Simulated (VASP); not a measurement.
# HfTi (P-6m2) in VASP: further runs

Runs on HfTi. Level: PBEsol. Tasks: single point.

Everything below comes from runs of VASP 6.6.1. Logs are shortened: lines on timing, memory, paths and dates and some standing lists are left out, and cuts for length are marked.

## (1) The crystal as given

It takes space group P-6m2 (No. 187, hexagonal). Conventional cell: a = 3.023 Å, b = 3.023 Å, c = 4.731 Å, α = 90.00°, β = 90.00°, γ = 120.00°. Hf (site symmetry -6m2) is surrounded by 6 Ti at 2.94 Å and 6 Hf at 3.02 Å. Ti (site symmetry -6m2) has 6 Hf at 2.94 Å and 6 Ti at 3.02 Å as nearest neighbours.

The cell comes from a database or a generator and needn't be the stable form of this composition.

## (2) Single point, PBEsol

Input file INCAR:

```
SYSTEM = HfTi
ALGO     = Normal         ! electronic algorithm
EDIFF    = 1E-7           ! SCF threshold, eV
ENCUT    = 520            ! plane-wave cutoff, eV
GGA      = PS             ! functional
ISIF     = 2              ! what is computed and relaxed
ISMEAR   = -1             ! smearing method
LASPH    = .TRUE.         ! aspherical terms in the spheres
LCHARG   = .FALSE.        ! write CHGCAR
LREAL    = .FALSE.        ! projectors in reciprocal space
LWAVE    = .FALSE.        ! write WAVECAR
NBANDS   = 18             ! bands
NELM     = 60             ! most SCF steps
PREC     = Accurate       ! precision mode
SIGMA    = 0.1            ! smearing width, eV
```

Input file KPOINTS:

```
k-points
0
G
  11 11 6
  0 0 0
```

Input file POSCAR:

```
HfTi
1.0
    3.0231477102      0.0000000000      0.0000000000
   -1.5115738551      2.6181231398      0.0000000000
    0.0000000000      0.0000000000      4.7306750318
Hf Ti
1 1
Direct
    0.6666666667      0.3333333333      0.5000000000
    0.3333333333      0.6666666667      0.0000000000
```

Potentials or basis: VASP PAW PBE potentials, release 64 (Hf_pv, Ti_sv).

Launch:

```
> cat potpaw_PBE.64/Hf_pv/POTCAR potpaw_PBE.64/Ti_sv/POTCAR > POTCAR
> mpirun -np 1 vasp_std > vasp.out
```

OUTCAR:

```text
SYSTEM = HfTi
   EDIFF = 1E-7
   ENCUT = 520
   GGA = PS
   ISIF = 2
   ISMEAR = -1
   LASPH = .TRUE.
   LREAL = .FALSE.
   NELM = 60
   PREC = Accurate

 ion  position               nearest neighbor table
   1  0.667  0.333  0.500-   2 2.94   2 2.94   2 2.94   2 2.94   2 2.94   2 2.94
   2  0.333  0.667  0.000-   1 2.94   1 2.94   1 2.94   1 2.94   1 2.94   1 2.94

  LATTYP: Found a hexagonal cell.
 ALAT       =     3.0231477102
 C/A-ratio  =     1.5648176951

  Lattice vectors:

 A1 = (   3.0231477102,   0.0000000000,   0.0000000000)
 A2 = (  -1.5115738551,   2.6181231398,   0.0000000000)
 A3 = (   0.0000000000,   0.0000000000,   4.7306750318)

Analysis of symmetry for initial positions (statically):
=====================================================================
 Subroutine PRICEL returns:
 Original cell was already a primitive cell.

 Routine SETGRP: Setting up the symmetry group for a
 hexagonal supercell.

 Subroutine GETGRP returns: Found 12 space group operations
 (whereof 12 operations were pure point group operations)
 out of a pool of 24 trial point group operations.

The static configuration has the point symmetry D_3h.

Analysis of symmetry for dynamics (positions and initial velocities):
=====================================================================
 Subroutine PRICEL returns:
 Original cell was already a primitive cell.

 Routine SETGRP: Setting up the symmetry group for a
 hexagonal supercell.

 Subroutine GETGRP returns: Found 12 space group operations
 (whereof 12 operations were pure point group operations)
 out of a pool of 24 trial point group operations.

The dynamic configuration has the point symmetry D_3h.

 Subroutine INISYM returns: Found 12 space group operations
 (whereof 12 operations are pure point group operations),
 and found     1 'primitive' translations

----------------------------------------------------------------------------------------

                                     Primitive cell

  volume of cell :      37.4432

  direct lattice vectors                    reciprocal lattice vectors
     3.023147710  0.000000000  0.000000000     0.330781059  0.190976502  0.000000000
    -1.511573855  2.618123140  0.000000000     0.000000000  0.381953005  0.000000000
     0.000000000  0.000000000  4.730675032     0.000000000  0.000000000  0.211386323

  length of vectors
     3.023147710  3.023148077  4.730675032     0.381953051  0.381953005  0.211386323

  position of ions in fractional coordinates (direct lattice)
     0.666666667  0.333333333  0.500000000
     0.333333333  0.666666667  0.000000000

  ion indices of the primitive-cell ions
   primitive index   ion index
                 1           1
                 2           2

----------------------------------------------------------------------------------------

 KPOINTS: k-points

Automatic generation of k-mesh.
 Grid dimensions read from file:
 generate k-points for:   11   11    6

 Generating k-lattice:

  Cartesian coordinates                     Fractional coordinates (reciprocal lattice)
     0.030071005  0.017361500  0.000000000     0.090909091  0.000000000  0.000000000
     0.000000000  0.034723000  0.000000000     0.000000000  0.090909091  0.000000000
     0.000000000  0.000000000  0.035231054     0.000000000  0.000000000  0.166666667

  Length of vectors
     0.034723005  0.034723000  0.035231054

  Shift w.r.t. Gamma in fractional coordinates (k-lattice)
     0.000000000  0.000000000  0.000000000

 Subroutine IBZKPT returns following result:
 ===========================================

 Found     64 irreducible k-points:

 Following reciprocal coordinates:
            Coordinates               Weight
  0.000000  0.000000  0.000000      1.000000
  0.090909  0.000000  0.000000      6.000000
  0.181818  0.000000  0.000000      6.000000
  0.272727  0.000000  0.000000      6.000000
  0.363636 -0.000000  0.000000      6.000000
  0.454545 -0.000000  0.000000      6.000000
[... 16 lines left out ...]
  0.090909  0.090909  0.166667     12.000000
  0.181818  0.090909  0.166667     24.000000
 [... further k-points ...]
   k-points           NKPTS =     64   k-points in BZ     NKDIM =     64   number of bands    NBANDS=     18
   number of dos      NEDOS =    301   number of ions     NIONS =      2
   total plane-waves  NPLWV =  20736
   dimension x,y,z NGX =    24 NGY =   24 NGZ =   36
   dimension x,y,z NGXF=    48 NGYF=   48 NGZF=   72
   ions per type =               1   1
   NGX,Y,Z   is equivalent  to a cutoff of  13.20, 13.20, 12.65 a.u.
   NGXF,Y,Z  is equivalent  to a cutoff of  26.40, 26.40, 25.30 a.u.
 SYSTEM =  HfTi
   PREC   = accura    normal or accurate (medium, high low for compatibility)
   ISTART =      0    job   : 0-new  1-cont  2-samecut
   ICHARG =      2    charge: 1-file 2-atom 10-const
   ISPIN  =      1    spin polarized calculation?
   LNONCOLLINEAR =      F non collinear calculations
   LSORBIT =      F    spin-orbit coupling
   LASPH  =      T    aspherical Exc in radial PAW
   ENCUT  =  520.0 eV  38.22 Ry    6.18 a.u.   5.62  5.62  8.80*2*pi/ulx,y,z
   NELM   =     60;   NELMIN=  2; NELMDL= -5     # of ELM steps
   EDIFF  = 0.1E-06   stopping-criterion for ELM
   LREAL  =      F    real-space projection
   EDIFFG = 0.1E-05   stopping-criterion for IOM
   NSW    =      0    number of steps for IOM
   IBRION =     -1    ionic relax: 0-MD 1-quasi-New 2-CG
   NFREE  =      0    steps in history (QN), initial steepest desc. (CG)
   ISIF   =      2    stress and relaxation
   ISYM   =      2    0-nonsym 1-usesym 2-fastsym
   POTIM  = 0.5000    time-step for ionic-motion
   TEBEG  =    0.0;   TEEND  =   0.0 temperature during run
   PSTRESS=    0.0 pullay stress
   NELECT =      22.0000    total number of electrons
   NUPDOWN=      -1.0000    fix difference up-down
   EMIN   =  10.00;   EMAX   =-10.00  energy-range for DOS
   EFERMI =   0.00;   METHOD = LEGACY
   ISMEAR =    -1;   SIGMA  =   0.10  broadening in eV -4-tet -1-fermi 0-gaus
   EFERMI_NEDOS =   21; number of points for ismear=-14 and -15
   IALGO  =     38    algorithm
   IMIX   =      4    mixing-type and parameters
     AMIX     =   0.40;   BMIX     =  1.00
     AMIX_MAG =   1.60;   BMIX_MAG =  1.00
  volume/ion in A,a.u.               =      18.72       126.34
  Fermi-wavevector in a.u.,A,eV,Ry     =   1.371171  2.591137 25.580439  1.880109
  Thomas-Fermi vector in A             =   2.496891
   LORBIT       =      0    0 simple, 1 ext, 2 COOP (PROOUT), +10 PAW based schemes
   GGA     = PS    functional components
   LHFCALC =     F    Hartree Fock is set to
   AEXX    =    0.0000 exact exchange contribution
   IVDW    =     0    specifies the selected vdW correction
   LEPSILON=     F    determine dielectric tensor
   LRPA    =     F    only Hartree local field effects (RPA)
 non-spin polarized calculation
  energy-cutoff  :      520.00
  volume of cell :       37.44
 maximum number of plane-waves:      1031
 NGX is ok and might be reduce to    24
   NGX = 11   NGY = 11   NGZ = 17

 number of electron      21.9999996 magnetization

 Free energy of the ion-electron system (eV)
  ---------------------------------------------------
  ext. energy  EPLUGINS =         0.00000000
  ---------------------------------------------------
  free energy    TOTEN  =       -18.75924910 eV

  energy without entropy =      -18.69246014  energy(sigma->0) =      -18.72585462

 E-fermi :   6.7330     XC(G=0): -11.7711

 val. band max:        6.7268792343   @ k =   0.3636   0.2727   0.3333
 cond. band min:       6.7409866006   @ k =   0.0909   0.0000   0.5000
 fundamental gap:      0.0141073663
 Fermi energy:         6.7330154523

 k-point     1 :       0.0000    0.0000    0.0000
  band No.  band energies     occupation
      1     -49.8439      2.00000
      2     -26.3413      2.00000
      3     -25.9720      2.00000
      4     -25.9720      2.00000
      5     -23.4277      2.00000
      6     -22.9293      2.00000
[... 10 lines left out ...]
     17       8.6619      0.00000
     18      12.0074      0.00000

 k-point     2 :       0.0909    0.0000    0.0000
  band No.  band energies     occupation
      1     -49.8398      2.00000
      2     -26.3320      2.00000
      3     -26.0012      2.00000
      4     -25.9790      2.00000
      5     -23.4224      2.00000
      6     -23.0117      2.00000
[... 10 lines left out ...]
     17       8.9224      0.00000
     18      12.0439      0.00000

 k-point     3 :       0.1818    0.0000    0.0000
  band No.  band energies     occupation
      1     -49.8289      2.00000
      2     -26.3072      2.00000
      3     -26.0790      2.00000
      4     -25.9976      2.00000
      5     -23.4083      2.00000
      6     -23.2276      2.00000
[... 10 lines left out ...]
     17       9.7003      0.00000
     18      12.1191      0.00000

 k-point     4 :       0.2727    0.0000    0.0000
  band No.  band energies     occupation
      1     -49.8145      2.00000
      2     -26.2746      2.00000
      3     -26.1799      2.00000
      4     -26.0219      2.00000
      5     -23.4995      2.00000
      6     -23.3895      2.00000
[... 375 lines left out ...]
      4     -26.0564      2.00000
      5     -23.8699      2.00000
      6     -23.3569      2.00000
[... 10 lines left out ...]
     17      11.6678      0.00000
     18      13.9919      0.00000

 k-point    23 :       0.0909    0.0909    0.1667
  band No.  band energies     occupation
      1     -49.8324      2.00000
      2     -26.3034      2.00000
      3     -26.0537      2.00000
      4     -25.9932      2.00000
      5     -23.4309      2.00000
      6     -23.1537      2.00000
[... 10 lines left out ...]
     17       9.6309      0.00000
     18      11.9979      0.00000

 k-point    24 :       0.1818    0.0909    0.1667
  band No.  band energies     occupation
      1     -49.8197      2.00000
      2     -26.2803      2.00000
      3     -26.1394      2.00000
      4     -26.0191      2.00000
      5     -23.4138      2.00000
      6     -23.3761      2.00000
[... 10 lines left out ...]
     17      10.6179      0.00000
     18      11.9086      0.00000

 [... further k-points ...]
[... 5 lines left out ...]
  --------------------------------------------------------------------------------------
  -------------------------------------------------------------------------------------
  Total        0.7986207      0.7986210      0.7820301     -0.0000000      0.0000000     -0.0000000
  in kB       34.1726463     34.1726573     33.4627412     -0.0000000      0.0000000     -0.0000000
  external PRESSURE =      33.9360149 kB  Pullay stress =       0.0000000 kB

 VOLUME and BASIS-vectors are now :
 -----------------------------------------------------------------------------
  energy-cutoff  :      520.00
  volume of cell :       37.44
      direct lattice vectors                 reciprocal lattice vectors
     3.023147710  0.000000000  0.000000000     0.330781059  0.190976502  0.000000000
    -1.511573855  2.618123140  0.000000000     0.000000000  0.381953005  0.000000000
     0.000000000  0.000000000  4.730675032     0.000000000  0.000000000  0.211386323

 POSITION                                       TOTAL-FORCE (eV/Angst)
 -----------------------------------------------------------------------------------
      1.51157      0.87271      2.36534        -0.000000      0.000000      0.000000
     -0.00000      1.74542      0.00000         0.000000      0.000000      0.000000
 -----------------------------------------------------------------------------------
    total drift:                                0.000000      0.000000     -0.000000

  FREE ENERGIE OF THE ION-ELECTRON SYSTEM (eV)
  ---------------------------------------------------
  free  energy   TOTEN  =       -18.7592490973 eV

  energy  without entropy=      -18.6924601422  energy(sigma->0) =      -18.72585462
```

Wall time 23 s (1 thread of Intel Xeon Platinum 8488C (Sapphire Rapids), shared host); peak memory 0.18 GiB.

What came out:

```yaml
Free_energy: -18.7592 eV
Pressure: 3.4 GPa
Band_gap_on_the_k_mesh: none (metal or under the smearing width)
```

Caveat: the PAW data sets were made with another functional, which shifts forces and pressure a little. The run has no spin-orbit coupling, so splittings on Hf are missing.

## (3) Single point, PBEsol

This run uses another cell than the first one, of 19.12 Å³/atom, 1.021 times its volume.

Edit INCAR of step 2 so:

```diff
@@ -2,3 +2,3 @@
 ALGO     = Normal         ! electronic algorithm
-EDIFF    = 1E-7           ! SCF threshold, eV
+EDIFF    = 1E-6           ! SCF threshold, eV
 ENCUT    = 520            ! plane-wave cutoff, eV
```

KPOINTS is that of step 2.

Input file POSCAR:

```
HfTi
1.0
    3.0444381843      0.0000000000      0.0000000000
   -1.5222190922      2.6365612342      0.0000000000
    0.0000000000      0.0000000000      4.7639907423
Hf Ti
1 1
Direct
    0.6666666667      0.3333333333      0.5000000000
    0.3333333333      0.6666666667      0.0000000000
```

Potentials or basis: VASP PAW PBE potentials, release 64 (Hf_pv, Ti_sv).

Launch:

```
> cat potpaw_PBE.64/Hf_pv/POTCAR potpaw_PBE.64/Ti_sv/POTCAR > POTCAR
> mpirun -np 1 vasp_std > vasp.out
```

It took 21 s on 1 thread of Intel Xeon Platinum 8488C (Sapphire Rapids), shared host; peak memory 0.19 GiB.

Results (log left out):

```
Free energy            : -18.7699 eV
Pressure               : 0.7 GPa
Band gap on the k mesh : none (metal or under the smearing width)
```

Stress tensor (GPa, compression positive):
```
0.77 0.00 0.00
0.00 0.77 0.00
0.00 0.00 0.64
```

Levels at points of the mesh, in eV from the Fermi level:
| k point | band 7 | band 8 | band 9 | band 10 | band 11 | band 12 | band 13 | band 14 | band 15 | band 16 |
| --- | --- | --- | --- | --- | --- | --- | --- | --- | --- | --- |
| (0.00, 0.00, 0.00) | -29.74 | -7.00 | -3.23 | 0.82 | 0.82 | 1.02 | 1.18 | 1.69 | 1.69 | 1.91 |
| (0.00, 0.00, 0.50) | -29.74 | -5.62 | -4.15 | 0.10 | 0.30 | 0.67 | 0.67 | 0.87 | 0.87 | 3.17 |

Caveat: the PAW data sets were made with another functional, which shifts forces and pressure a little.

[end of part 1 of 2]
